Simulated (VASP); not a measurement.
# MnSe (Fm-3m) in VASP: single point with LDA

Aim: the single point of MnSe with LDA.

All numbers are computed with VASP 6.6.1; they aren't measurements. Logs are shortened: lines on timing, memory, paths and dates and some standing lists are left out, and cuts for length are marked.

## (1) The cell of the first run

Symmetry: Fm-3m, No. 225, cubic system. Conventional cell: a = 5.382 Å, b = 5.382 Å, c = 5.382 Å, α = 90.00°, β = 90.00°, γ = 90.00°. Within 3.5 Å of Mn (site symmetry m-3m) lie 6 Se at 2.69 Å. Se (site symmetry m-3m) has 6 Mn at 2.69 Å within 3.5 Å.

## (2) Single point, LDA, collinear spin, ferromagnetic start

File POSCAR:

```
MnSe
1.0
    0.0000000000      2.6908946369      2.6908946369
    2.6908946369      0.0000000000      2.6908946369
    2.6908946369      2.6908946369      0.0000000000
Mn Se
1 1
Direct
    0.0000000000      0.0000000000      0.0000000000
    0.5000000000      0.5000000000      0.5000000000
```

File INCAR.step1:

```
PREC = Accurate
ENCUT = 520
EDIFF = 1E-7
ISMEAR = 0
SIGMA = 0.1
LREAL = F
LASPH = T
NELM = 150
ALGO = Normal
ISIF = 2
LWAVE = F
LCHARG = T
ISPIN = 2
MAGMOM = 4.6 0.11
LMAXMIX = 4
NBANDS = 20
```

File KPOINTS.step1:

```
regular mesh
0
Gamma
  14 14 14
```

File INCAR.step2:

```
PREC = Accurate
ENCUT = 520
EDIFF = 1E-7
ISMEAR = -5
SIGMA = 0.1
LREAL = F
LASPH = T
NELM = 150
ALGO = Normal
ISIF = 2
LWAVE = F
LCHARG = F
ISPIN = 2
MAGMOM = 4.6 0.11
LORBIT = 10
LMAXMIX = 4
NEDOS = 2001
ICHARG = 11
```

File KPOINTS.step2:

```
regular mesh
0
Gamma
  21 21 21
```

Potentials or basis: VASP PAW LDA potentials, release 64 (Mn_pv, Se).

Started as:

```console
> cat potpaw_LDA.64/Mn_pv/POTCAR potpaw_LDA.64/Se/POTCAR > POTCAR
> cp INCAR.step1 INCAR
> cp KPOINTS.step1 KPOINTS
> mpirun -np 1 vasp_std > vasp.out
> cp INCAR.step2 INCAR
> cp KPOINTS.step2 KPOINTS
> mpirun -np 1 vasp_std > vasp.out
```

OUTCAR:

```text
PREC = Accurate
   ENCUT = 520
   EDIFF = 1E-7
   ISMEAR = -5
   LREAL = F
   LASPH = T
   NELM = 150
   ISIF = 2
   ISPIN = 2
   LORBIT = 10
   ICHARG = 11

 ion  position               nearest neighbor table
   1  0.000  0.000  0.000-   2 2.69   2 2.69   2 2.69   2 2.69   2 2.69   2 2.69
   2  0.500  0.500  0.500-   1 2.69   1 2.69   1 2.69   1 2.69   1 2.69   1 2.69

  LATTYP: Found a face centered cubic cell.
 ALAT       =     5.3817892738

  Lattice vectors:

 A1 = (   0.0000000000,   2.6908946369,   2.6908946369)
 A2 = (   2.6908946369,   0.0000000000,   2.6908946369)
 A3 = (   2.6908946369,   2.6908946369,   0.0000000000)

Analysis of symmetry for initial positions (statically):
=====================================================================
 Subroutine PRICEL returns:
 Original cell was already a primitive cell.

 Routine SETGRP: Setting up the symmetry group for a
 face centered cubic supercell.

 Subroutine GETGRP returns: Found 48 space group operations
 (whereof 48 operations were pure point group operations)
 out of a pool of 48 trial point group operations.

The static configuration has the point symmetry O_h .

Analysis of symmetry for dynamics (positions and initial velocities):
=====================================================================
 Subroutine PRICEL returns:
 Original cell was already a primitive cell.

 Routine SETGRP: Setting up the symmetry group for a
 face centered cubic supercell.

 Subroutine GETGRP returns: Found 48 space group operations
 (whereof 48 operations were pure point group operations)
 out of a pool of 48 trial point group operations.

The dynamic configuration has the point symmetry O_h .

Analysis of structural, dynamic, and magnetic symmetry:
=====================================================================
 Subroutine PRICEL returns:
 Original cell was already a primitive cell.

 Routine SETGRP: Setting up the symmetry group for a
 face centered cubic supercell.

 Subroutine GETGRP returns: Found 48 space group operations
 (whereof 48 operations were pure point group operations)
 out of a pool of 48 trial point group operations.

The overall configuration has the point symmetry O_h .

 Subroutine INISYM returns: Found 48 space group operations
 (whereof 48 operations are pure point group operations),
 and found     1 'primitive' translations

----------------------------------------------------------------------------------------

                                     Primitive cell

  volume of cell :      38.9691

  direct lattice vectors                    reciprocal lattice vectors
     0.000000000  2.690894637  2.690894637    -0.185811809  0.185811809  0.185811809
     2.690894637  0.000000000  2.690894637     0.185811809 -0.185811809  0.185811809
     2.690894637  2.690894637  0.000000000     0.185811809  0.185811809 -0.185811809

  length of vectors
     3.805499690  3.805499690  3.805499690     0.321835494  0.321835494  0.321835494

  position of ions in fractional coordinates (direct lattice)
     0.000000000  0.000000000  0.000000000
     0.500000000  0.500000000  0.500000000

  ion indices of the primitive-cell ions
   primitive index   ion index
                 1           1
                 2           2

----------------------------------------------------------------------------------------

 KPOINTS: regular mesh

Automatic generation of k-mesh.
 Grid dimensions read from file:
 generate k-points for:   21   21   21

 Generating k-lattice:

  Cartesian coordinates                     Fractional coordinates (reciprocal lattice)
    -0.008848181  0.008848181  0.008848181     0.047619048  0.000000000  0.000000000
     0.008848181 -0.008848181  0.008848181     0.000000000  0.047619048  0.000000000
     0.008848181  0.008848181 -0.008848181     0.000000000  0.000000000  0.047619048

  Length of vectors
     0.015325500  0.015325500  0.015325500

  Shift w.r.t. Gamma in fractional coordinates (k-lattice)
     0.000000000  0.000000000  0.000000000

 TETIRR: Found   1276 inequivalent tetrahedra from    55566

 Subroutine IBZKPT returns following result:
 ===========================================

 Found    286 irreducible k-points:

 Following reciprocal coordinates:
            Coordinates               Weight
  0.000000  0.000000  0.000000      1.000000
  0.047619  0.000000  0.000000      8.000000
  0.095238  0.000000  0.000000      8.000000
  0.142857  0.000000  0.000000      8.000000
  0.190476  0.000000  0.000000      8.000000
  0.238095  0.000000  0.000000      8.000000
[... 16 lines left out ...]
 -0.428571  0.047619  0.000000     24.000000
 -0.380952  0.047619  0.000000     24.000000
 [... further k-points ...]
   k-points           NKPTS =    286   k-points in BZ     NKDIM =    286   number of bands    NBANDS=     15
   number of dos      NEDOS =   2001   number of ions     NIONS =      2
   total plane-waves  NPLWV =  21952
   dimension x,y,z NGX =    28 NGY =   28 NGZ =   28
   dimension x,y,z NGXF=    56 NGYF=   56 NGZF=   56
   ions per type =               1   1
   NGX,Y,Z   is equivalent  to a cutoff of  12.23, 12.23, 12.23 a.u.
   NGXF,Y,Z  is equivalent  to a cutoff of  24.46, 24.46, 24.46 a.u.
 SYSTEM =  unknown system
   PREC   = accura    normal or accurate (medium, high low for compatibility)
   ISTART =      0    job   : 0-new  1-cont  2-samecut
   ICHARG =     11    charge: 1-file 2-atom 10-const
   ISPIN  =      2    spin polarized calculation?
   LNONCOLLINEAR =      F non collinear calculations
   LSORBIT =      F    spin-orbit coupling
   LASPH  =      T    aspherical Exc in radial PAW
   ENCUT  =  520.0 eV  38.22 Ry    6.18 a.u.   7.08  7.08  7.08*2*pi/ulx,y,z
   NELM   =    150;   NELMIN=  2; NELMDL=  0     # of ELM steps
   EDIFF  = 0.1E-06   stopping-criterion for ELM
   LREAL  =      F    real-space projection
   EDIFFG = 0.1E-05   stopping-criterion for IOM
   NSW    =      0    number of steps for IOM
   IBRION =     -1    ionic relax: 0-MD 1-quasi-New 2-CG
   NFREE  =      0    steps in history (QN), initial steepest desc. (CG)
   ISIF   =      2    stress and relaxation
   ISYM   =      2    0-nonsym 1-usesym 2-fastsym
   POTIM  = 0.5000    time-step for ionic-motion
   TEBEG  =    0.0;   TEEND  =   0.0 temperature during run
   PSTRESS=    0.0 pullay stress
   NELECT =      19.0000    total number of electrons
   NUPDOWN=      -1.0000    fix difference up-down
   EMIN   =  10.00;   EMAX   =-10.00  energy-range for DOS
   EFERMI =   0.00;   METHOD = LEGACY
   ISMEAR =    -5;   SIGMA  =   0.10  broadening in eV -4-tet -1-fermi 0-gaus
   EFERMI_NEDOS =   21; number of points for ismear=-14 and -15
   IALGO  =     38    algorithm
   IMIX   =      4    mixing-type and parameters
     AMIX     =   0.40;   BMIX     =  1.00
     AMIX_MAG =   1.60;   BMIX_MAG =  1.00
  volume/ion in A,a.u.               =      19.48       131.49
  Fermi-wavevector in a.u.,A,eV,Ry     =   1.288505  2.434921 22.588996  1.660244
  Thomas-Fermi vector in A             =   2.420454
   LORBIT       =     10    0 simple, 1 ext, 2 COOP (PROOUT), +10 PAW based schemes
   GGA     = CA    functional components
   LHFCALC =     F    Hartree Fock is set to
   AEXX    =    0.0000 exact exchange contribution
   IVDW    =     0    specifies the selected vdW correction
   LEPSILON=     F    determine dielectric tensor
   LRPA    =     F    only Hartree local field effects (RPA)
 spin polarized calculation
 Fermi weights with tetrahedron method with Bloechl corrections
  energy-cutoff  :      520.00
  volume of cell :       38.97
 maximum number of plane-waves:      1067

 number of electron      19.0000013 magnetization       4.4160250

 Free energy of the ion-electron system (eV)
  ---------------------------------------------------
  ext. energy  EPLUGINS =         0.00000000
  ---------------------------------------------------
  free energy    TOTEN  =       -14.15566138 eV

  energy without entropy =      -14.15566138  energy(sigma->0) =      -14.15566138

 E-fermi :   5.8276     XC(G=0): -10.8178

 val. band max:        5.8411074164   @ k =   0.4762   0.0952   0.0476
 cond. band min:       5.8023656711   @ k =   0.2857   0.0000   0.0000
 fundamental gap:     -0.0387417453
 Fermi energy:         5.8276076074

 spin component 1

 k-point     1 :       0.0000    0.0000    0.0000
  band No.  band energies     occupation
      1     -44.1278      1.00000
      2     -44.1278      1.00000
      3     -44.1278      1.00000
      4      -8.8709      1.00000
      5       2.7518      1.00000
      6       2.7518      1.00000
      7       2.7518      1.00000
      8       2.8130      1.00000
      9       2.8130      1.00000
     10       4.3760      1.00000
     11       4.3760      1.00000
     12       4.3760      1.00000
     13       7.1410      0.00000
     14      14.3422      0.00000
     15      14.3422      0.00000
[... 397 lines left out ...]
 k-point    24 :      -0.3810    0.0476    0.0000
  band No.  band energies     occupation
      1     -44.1328      1.00000
      2     -44.1285      1.00000
      3     -44.1283      1.00000
      4      -7.7869      1.00000
      5      -0.6590      1.00000
      6       1.3752      1.00000
      7       1.4062      1.00000
      8       3.1431      1.00000
      9       3.1736      1.00000
     10       3.4901      1.00000
     11       5.9883      0.13836
     12       6.4587      0.00000
     13       8.8112      0.00000
     14      11.2243      0.00000
     15      11.3135      0.00000

 [... further k-points ...]

 spin component 2

 k-point     1 :       0.0000    0.0000    0.0000
  band No.  band energies     occupation
      1     -40.2249      1.00000
      2     -40.2249      1.00000
      3     -40.2249      1.00000
      4      -8.6367      1.00000
      5       4.5942      1.00000
      6       4.5942      1.00000
      7       4.5942      1.00000
      8       5.8034      1.01831
      9       5.8034      0.75595
     10       5.8034      0.16209
     11       5.9184      0.00000
     12       5.9184      0.00000
     13       7.8840      0.00000
     14      15.3343      0.00000
     15      15.3345      0.00000
[... 397 lines left out ...]
 k-point    24 :      -0.3810    0.0476    0.0000
  band No.  band energies     occupation
      1     -40.2318      1.00000
      2     -40.2259      1.00000
      3     -40.2257      1.00000
      4      -7.6060      1.00000
      5      -0.0791      1.00000
      6       2.7718      1.00000
      7       2.8009      1.00000
      8       6.4869      0.00000
      9       6.4998      0.00000
     10       6.6570      0.00000
     11       8.1814      0.00000
     12       8.6751      0.00000
     13       9.4133      0.00000
     14      12.0316      0.00000
     15      12.1910      0.00000

 [... further k-points ...]

------------------------ aborting loop because EDIFF is reached ----------------------------------------

  FORCE on cell =-STRESS in cart. coord.  units (eV):
  Direction    XX          YY          ZZ          XY          YZ          ZX
  --------------------------------------------------------------------------------------
  -------------------------------------------------------------------------------------
  Total       -2.1074485     -2.1074485     -2.1074485      0.0000000      0.0000000     -0.0000000
  in kB      -86.6457926    -86.6457926    -86.6457926      0.0000000      0.0000000     -0.0000000
  external PRESSURE =     -86.6457926 kB  Pullay stress =       0.0000000 kB

 VOLUME and BASIS-vectors are now :
 -----------------------------------------------------------------------------
  energy-cutoff  :      520.00
  volume of cell :       38.97
      direct lattice vectors                 reciprocal lattice vectors
     0.000000000  2.690894637  2.690894637    -0.185811809  0.185811809  0.185811809
     2.690894637  0.000000000  2.690894637     0.185811809 -0.185811809  0.185811809
     2.690894637  2.690894637  0.000000000     0.185811809  0.185811809 -0.185811809

 POSITION                                       TOTAL-FORCE (eV/Angst)
 -----------------------------------------------------------------------------------
      0.00000      0.00000      0.00000        -0.000000     -0.000000     -0.000000
      2.69089      2.69089      2.69089         0.000000      0.000000      0.000000
 -----------------------------------------------------------------------------------
    total drift:                               -0.000000      0.000000      0.000000

  FREE ENERGIE OF THE ION-ELECTRON SYSTEM (eV)
  ---------------------------------------------------
  free  energy   TOTEN  =       -14.1556613795 eV

  energy  without entropy=      -14.1556613795  energy(sigma->0) =      -14.15566138

 total charge

# of ion       s       p       d       tot
------------------------------------------
    1        0.231   6.161   4.982  11.375
    2        1.454   2.368   0.039   3.861
--------------------------------------------------
tot          1.685   8.530   5.021  15.236

 magnetization (x)

# of ion       s       p       d       tot
------------------------------------------
    1        0.050   0.036   3.929   4.015
    2        0.023   0.046   0.015   0.084
--------------------------------------------------
tot          0.072   0.082   3.944   4.098
```

It took 2.1 min on 1 thread of Intel Xeon 6975P-C (Granite Rapids), shared host; peak memory 0.36 GiB.

Results:

| Quantity | Value |
| --- | --- |
| Net moment | 4.42 μB per cell |
| Site moments | Mn +4.01; Se +0.08 μB |
| Valence electrons inside the program's atomic spheres | Mn 11.38; Se 3.86 |

Caveat: a cell with one magnetic atom can't hold antiferromagnetic order, which such compounds often take; semilocal functionals often make such compounds metallic where correlation or magnetic order opens a gap, which also shifts bond lengths; tetrahedron occupations give inexact forces and stress in metals.
